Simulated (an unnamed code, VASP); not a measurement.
## Cross-check of Ag2O (Pn-3m) between VASP and the unnamed code

Wanted: the spread between two codes on one cell, functional and k mesh. The cell is taken from a series of runs on this material, whose earlier steps may have relaxed, scaled, displaced or heated it; both programs get it as it stands.

Main program and level: unnamed code; plane waves, with VASP 6.6.1 beside it; PBEsol.

### 1. Set-up

It takes space group Pn-3m (No. 224, cubic). The conventional cell has a = 4.754 Å, b = 4.754 Å, c = 4.754 Å, α = 90.00°, β = 90.00°, γ = 90.00°. Ag has 2 O at 2.06 Å nearest. O has 4 Ag at 2.06 Å nearest. Farther neighbours and most contacts between anions are not listed.

### 2. VASP: relaxation of cell and atoms, PBEsol

The relaxed volume is the usual yardstick between codes: in a stiff, nearly cubic crystal its relative difference is about their pressure difference at one cell divided by the bulk modulus.

Lines of VASP's logs that name or quote its potential files are left out.

INCAR

```
  PREC = Accurate
  ENCUT = 600
  EDIFF = 1E-6
  ISMEAR = -1
  SIGMA = 0.05
  LREAL = F
  LASPH = T
  NELM = 100
  ALGO = Normal
  ISIF = 3
  LWAVE = F
  LCHARG = F
  GGA = PS
  IBRION = 2
  NSW = 80
  EDIFFG = -0.01
```

POSCAR

```
Ag2O
1.0
    4.7539907000      0.0000000000      0.0000000000
    0.0000000000      4.7539907000      0.0000000000
    0.0000000000      0.0000000000      4.7539907000
Ag O
4 2
Direct
    0.2500000000      0.2500000000      0.7500000000
    0.7500000000      0.2500000000      0.2500000000
    0.2500000000      0.7500000000      0.2500000000
    0.7500000000      0.7500000000      0.7500000000
    0.0000000000      0.0000000000      0.0000000000
    0.5000000000      0.5000000000      0.5000000000
```

KPOINTS

```
regular mesh
0
Gamma
  8 8 8
```

Potentials, in the order of the species: Ag and O (PBE family, release 64).

On the command line:

```bash
$ mpirun -np 1 vasp_std > vasp.out
```

Numbers of over 12 decimals in the logs are rounded to 6 here.

The program printed:

```text
[banner, memory and clock lines left out]
POSCAR found type information on POSCAR AgO
 POSCAR found :  2 types and       6 ions
|                                                                             |
|                                                                             |
|     You enforced a specific xc type in the INCAR file but a different       |
|     [... a line on the potential file left out ...]
|     I HOPE YOU KNOW WHAT YOU ARE DOING!                                     |
|                                                                             |

 LDA part: xc-table for (Slater+PW92), standard interpolation
 POSCAR, INCAR and KPOINTS ok, starting setup
 FFT: planning ... GRIDC
 FFT: planning ... GRID_SOFT
 FFT: planning ... GRID
 WAVECAR not read
 entering main loop
N       E                     dE             d eps       ncg     rms          rms(c)
DAV:   1     0.418026417380E+03    0.41803E+03   -0.31203E+04  2310   0.183E+03
DAV:   2    -0.242143553635E+01   -0.42045E+03   -0.40809E+03  2537   0.385E+02
DAV:   3    -0.274600960236E+02   -0.25039E+02   -0.24711E+02  2670   0.906E+01
DAV:   4    -0.278062637839E+02   -0.34617E+00   -0.34555E+00  2445   0.114E+01
DAV:   5    -0.278098646918E+02   -0.36009E-02   -0.35994E-02  2715   0.111E+00    0.196E+01
DAV:   6    -0.242713516007E+02    0.35385E+01   -0.23341E+01  2842   0.369E+01    0.123E+01
DAV:   7    -0.239772066727E+02    0.29414E+00   -0.21934E+00  2513   0.124E+01    0.873E+00
DAV:   8    -0.240721403918E+02   -0.94934E-01   -0.15632E+00  2456   0.668E+00    0.397E+00
DAV:   9    -0.239461124370E+02    0.12603E+00   -0.40871E-01  2909   0.404E+00    0.777E-01
DAV:  10    -0.239452896617E+02    0.82278E-03   -0.37922E-02  2384   0.113E+00    0.154E-01
DAV:  11    -0.239453247485E+02   -0.35087E-04   -0.44091E-04  2669   0.133E-01    0.132E-01
DAV:  12    -0.239453113339E+02    0.13415E-04   -0.93999E-05  2569   0.716E-02    0.470E-02
DAV:  13    -0.239452832038E+02    0.28130E-04   -0.13464E-04  3241   0.848E-02    0.998E-03
DAV:  14    -0.239452839199E+02   -0.71609E-06   -0.11035E-05  2299   0.222E-02    0.845E-03
DAV:  15    -0.239452835061E+02    0.41380E-06   -0.14911E-06  1324   0.720E-03
   1 F= -.23945284E+02 E0= -.23944103E+02  d E =-.239453E+02
       N       E                     dE             d eps       ncg     rms          rms(c)
DAV:   1    -0.254433293368E+02   -0.14980E+01   -0.24171E+01  2522   0.380E+01    0.821E+00
DAV:   2    -0.240016146747E+02    0.14417E+01   -0.65886E+00  2620   0.175E+01    0.292E+00
DAV:   3    -0.239808531680E+02    0.20762E-01   -0.67034E-02  2325   0.196E+00    0.186E+00
DAV:   4    -0.239721120792E+02    0.87411E-02   -0.13973E-02  2503   0.776E-01    0.335E-01
DAV:   5    -0.239717483252E+02    0.36375E-03   -0.11793E-03  2526   0.268E-01    0.298E-02
DAV:   6    -0.239717705508E+02   -0.22226E-04   -0.12103E-04  2651   0.693E-02    0.260E-02
DAV:   7    -0.239717678417E+02    0.27091E-05   -0.15849E-05  2651   0.241E-02    0.593E-03
DAV:   8    -0.239717678900E+02   -0.48279E-07   -0.63988E-07  1190   0.578E-03
   2 F= -.23971768E+02 E0= -.23970960E+02  d E =-.264844E-01
       N       E                     dE             d eps       ncg     rms          rms(c)
DAV:   1    -0.240586969369E+02   -0.86929E-01   -0.13959E+00  2465   0.926E+00    0.203E+00
DAV:   2    -0.239772144271E+02    0.81483E-01   -0.35522E-01  2634   0.402E+00    0.815E-01
DAV:   3    -0.239755372712E+02    0.16772E-02   -0.50689E-03  2687   0.624E-01    0.550E-01
DAV:   4    -0.239750306615E+02    0.50661E-03   -0.97692E-04  2419   0.225E-01    0.197E-01
DAV:   5    -0.239749213381E+02    0.10932E-03   -0.13730E-04  2532   0.116E-01    0.124E-02
DAV:   6    -0.239749237561E+02   -0.24179E-05   -0.42527E-05  2627   0.366E-02    0.124E-02
DAV:   7    -0.239749226812E+02    0.10749E-05   -0.42537E-06  1993   0.118E-02    0.353E-03
DAV:   8    -0.239749225618E+02    0.11940E-06   -0.36346E-07  1174   0.402E-03
   3 F= -.23974923E+02 E0= -.23974032E+02  d E =-.296391E-01
[... lines that VASP prints between these steps are left out, but for these:]
 reached required accuracy - stopping structural energy minimisation
```

Hardware: 1 MPI rank of an x86-64 processor (model not recorded), shared host.

Parts of OUTCAR (step 2):

```text
 ion  position               nearest neighbor table
   1  0.250  0.250  0.750-   5 2.06   6 2.06   4 3.36   2 3.36   3 3.36   2 3.36   3 3.36   3 3.36
                             4 3.36   3 3.36   2 3.36   4 3.36   2 3.36   4 3.36
   2  0.750  0.250  0.250-   5 2.06   6 2.06   4 3.36   1 3.36   3 3.36   1 3.36   4 3.36   3 3.36
                             4 3.36   4 3.36   1 3.36   3 3.36   1 3.36   3 3.36
   3  0.250  0.750  0.250-   5 2.06   6 2.06   4 3.36   1 3.36   2 3.36   1 3.36   4 3.36   1 3.36
                             2 3.36   1 3.36   2 3.36   4 3.36   4 3.36   2 3.36
   4  0.750  0.750  0.750-   5 2.06   6 2.06   3 3.36   1 3.36   2 3.36   2 3.36   3 3.36   1 3.36
                             2 3.36   2 3.36   1 3.36   3 3.36   3 3.36   1 3.36
   5  0.000  0.000  0.000-   1 2.06   2 2.06   3 2.06   4 2.06
   6  0.500  0.500  0.500-   1 2.06   2 2.06   3 2.06   4 2.06

----------------------------------------------------------------------------------------

  volume of cell :     107.4422

  direct lattice vectors                    reciprocal lattice vectors
     4.753990700  0.000000000  0.000000000     0.210349591  0.000000000  0.000000000
     0.000000000  4.753990700  0.000000000     0.000000000  0.210349591  0.000000000
     0.000000000  0.000000000  4.753990700     0.000000000  0.000000000  0.210349591

 Following reciprocal coordinates:
            Coordinates               Weight
  0.000000  0.000000  0.000000      1.000000
  0.125000  0.000000  0.000000      6.000000
  0.250000  0.000000  0.000000      6.000000
  0.375000  0.000000  0.000000      6.000000
[...]
27       4.1187      1.99999
     28       4.1552      1.99999
     29       6.2086      0.00000
     30       7.4037      0.00000
     31       8.2236      0.00000
     32       9.9280      0.00000
     33      10.4430      0.00000

 k-point    19 :       0.5000    0.1250    0.1250
  band No.  band energies     occupation
      1     -13.9990      2.00000
      2     -13.9066      2.00000
      3      -1.9464      2.00000
      4      -1.9181      2.00000
      5      -1.4265      2.00000
      6      -1.1131      2.00000
      7      -0.8124      2.00000
      8      -0.7978      2.00000
      9       0.6273      2.00000
     10       0.7861      2.00000
     11       0.8523      2.00000
     12       0.9557      2.00000
     13       0.9775      2.00000
     14       1.1447      2.00000
     15       1.1837      2.00000
     16       1.2682      2.00000
     17       1.4478      2.00000
     18       1.4842      2.00000
     19       1.6356      2.00000
     20       1.6794      2.00000
     21       1.6972      2.00000
     22       1.8385      2.00000
     23       2.1066      2.00000
     24       2.3914      2.00000
     25       2.8614      2.00000
     26       3.0640      2.00000
     27       4.0392      2.00000
     28       4.0943      2.00000
     29       6.7702      0.00000
     30       6.9035      0.00000
     31       8.7611      0.00000
     32       9.2690      0.00000
     33      10.8936      0.00000

 k-point    20 :       0.2500    0.2500    0.1250
  band No.  band energies     occupation
      1     -14.1287      2.00000
      2     -13.7707      2.00000
      3      -2.2103      2.00000
      4      -2.1040      2.00000
      5      -1.5285      2.00000
      6      -1.0784      2.00000
      7      -0.4552      2.00000
      8      -0.2612      2.00000
      9       0.4199      2.00000
     10       0.5434      2.00000
     11       0.6227      2.00000
     12       1.0107      2.00000
     13       1.0343      2.00000
     14       1.1464      2.00000
     15       1.3224      2.00000
     16       1.3992      2.00000
     17       1.4085      2.00000
     18       1.4455      2.00000
     19       1.6061      2.00000
     20       1.7460      2.00000
     21       1.8094      2.00000
     22       1.8534      2.00000
     23       2.2107      2.00000
     24       2.4257      2.00000
     25       2.5749      2.00000
     26       3.3700      2.00000
     27       3.9083      2.00000
     28       4.2053      1.99997
     29       5.9800      0.00000
     30       7.6598      0.00000
     31       7.9518      0.00000
     32       9.7533      0.00000
     33      10.2057      0.00000

 k-point    21 :       0.3750    0.2500    0.1250
  band No.  band energies     occupation
      1     -14.0704      2.00000
      2     -13.8291      2.00000
      3      -2.1214      2.00000
      4      -2.0049      2.00000
      5      -1.4124      2.00000
      6      -1.1718      2.00000
      7      -0.6484      2.00000
      8      -0.4453      2.00000
      9       0.5735      2.00000
     10       0.6544      2.00000
     11       0.7289      2.00000
     12       1.0274      2.00000
     13       1.1266      2.00000
     14       1.1625      2.00000
     15       1.1873      2.00000
     16       1.2490      2.00000
     17       1.3228      2.00000
     18       1.5086      2.00000
     19       1.5406      2.00000
     20       1.7057      2.00000
     21       1.7769      2.00000
     22       1.7930      2.00000
     23       2.2396      2.00000
     24       2.5936      2.00000
     25       2.7774      2.00000
     26       3.0900      2.00000
     27       3.9152      2.00000
     28       4.0441      2.00000
     29       6.4159      0.00000
     30       7.4150      0.00000
     31       8.1696      0.00000
     32       9.3708      0.00000
     33      10.0901      0.00000

 [... further k-points ...]

------------------------ aborting loop because EDIFF is reached ----------------------------------------

  FORCE on cell =-STRESS in cart. coord.  units (eV):
  Direction    XX          YY          ZZ          XY          YZ          ZX
  --------------------------------------------------------------------------------------
  augment   380.57474   380.57474   380.57474    -0.00000     0.00000    -0.00000
  -------------------------------------------------------------------------------------
  Total        0.0022090      0.0022090      0.0022090      0.0000000      0.0000000      0.0000000
  in kB        0.0340371      0.0340371      0.0340371      0.0000000      0.0000000      0.0000000
  external PRESSURE =       0.0340371 kB  Pullay stress =       0.0000000 kB

 VOLUME and BASIS-vectors are now :
 -----------------------------------------------------------------------------
  energy-cutoff  :      600.00
  volume of cell :      103.98
      direct lattice vectors                 reciprocal lattice vectors
     4.702353896 -0.000000000  0.000000000     0.212659451  0.000000000  0.000000000
    -0.000000000  4.702353896 -0.000000000     0.000000000  0.212659451 -0.000000000
    -0.000000000  0.000000000  4.702353896    -0.000000000  0.000000000  0.212659451

 POSITION                                       TOTAL-FORCE (eV/Angst)
 -----------------------------------------------------------------------------------
      1.17559      1.17559      3.52677        -0.000000      0.000000      0.000000
      3.52677      1.17559      1.17559        -0.000000     -0.000000     -0.000000
      1.17559      3.52677      1.17559         0.000000     -0.000000     -0.000000
      3.52677      3.52677      3.52677        -0.000000      0.000000     -0.000000
      0.00000      0.00000      0.00000        -0.000000     -0.000000      0.000000
      2.35118      2.35118      2.35118        -0.000000     -0.000000      0.000000
 -----------------------------------------------------------------------------------
    total drift:                                0.000000      0.000000      0.000000

  FREE ENERGIE OF THE ION-ELECTRON SYSTEM (eV)
  ---------------------------------------------------
  free  energy   TOTEN  =       -23.9749225618 eV

  energy  without entropy=      -23.9731422669  energy(sigma->0) =      -23.97403241

 reached required accuracy - stopping structural energy minimisation

[... 3 further parts left out ...]
```

CONTCAR:

```
Ag2O
   1.00000000000000
     4.7023538962801661   -0.0000000000000000    0.0000000000000000
    -0.0000000000000000    4.7023538962801661   -0.0000000000000000
    -0.0000000000000000    0.0000000000000000    4.7023538962801661
  Ag              O
     4     2
Direct
     0.2500000000000000    0.2500000000000000    0.7500000000000000
     0.7500000000000000    0.2500000000000000    0.2500000000000000
     0.2500000000000000    0.7500000000000000    0.2500000000000000
     0.7500000000000000    0.7500000000000000    0.7500000000000000
     0.0000000000000000    0.0000000000000000    0.0000000000000000
     0.5000000000000000    0.5000000000000000    0.5000000000000000
```

The gap is under twice the smearing width, so the edge states are partly filled and the run can't tell a small gap from a semimetal.

[end of part 1 of 2]

[Lines on the potential files, build, host, timing and source positions are cut from VASP's logs without a mark.]

[Logs are printed without paths, hosts, clocks, repeated set-up lines and the standing remarks that a program may print on its own settings, such as how far it seeks lower states.]

[Hosts, paths, dates, database ids (printed as entryN), source tags and the programs' standing remarks are cut or masked in the printed files.]

[VASP runs that did not converge can be left out without a line of their own.]
